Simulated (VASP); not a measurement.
CeC2, 3 atoms in the cell. The typed cell holds 3 atoms: a = 4.242 Å, b = 4.242 Å, c = 4.242 Å, α = 125.65°, β = 125.65°, γ = 80.47°.  The cell isn't the ideal one: grid = ENCUT=900 k=8x8x8 ISMEAR=0 SIGMA=0.02 PREC=Accurate EDIFF=1e-08 LREAL=False ADDGRID=False LASPH=True; atoms moved at random, drawn with an rms of 0.1 Å.

- Program: VASP 6.6.1
- Task: single point
- Functional: PBE
- Potentials or basis: VASP PAW PBE potentials, release 64 (Ce, C)
- Cutoff: 900 eV
- k mesh: 8 × 8 × 8
- Occupations: gaussian, width 0.02 eV
- Spin: collinear spin, ferromagnetic start
- Starting moments: [1.0, 0.0, 0.0] μB
- Further INCAR settings: ADDGRID = False; ALGO = Normal; EDIFF = 1e-08

Potentials or basis: VASP PAW PBE potentials, release 64 (Ce, C).

The run is started by

```sh
$ cat potpaw_PBE.64/Ce/POTCAR potpaw_PBE.64/C/POTCAR > POTCAR
$ mpirun -np 1 vasp_std > vasp.out
```

Hardware: 1 thread of Intel(R) Xeon(R) 6975P-C (Granite Rapids) (shared host).

Question: How long does it take, and how much memory?

Answer: Wall time 14 min on 1 thread of Intel(R) Xeon(R) 6975P-C (Granite Rapids), with other jobs on the host, peak memory 0.93 GiB. Counts: scf iterations 23, k points 260.
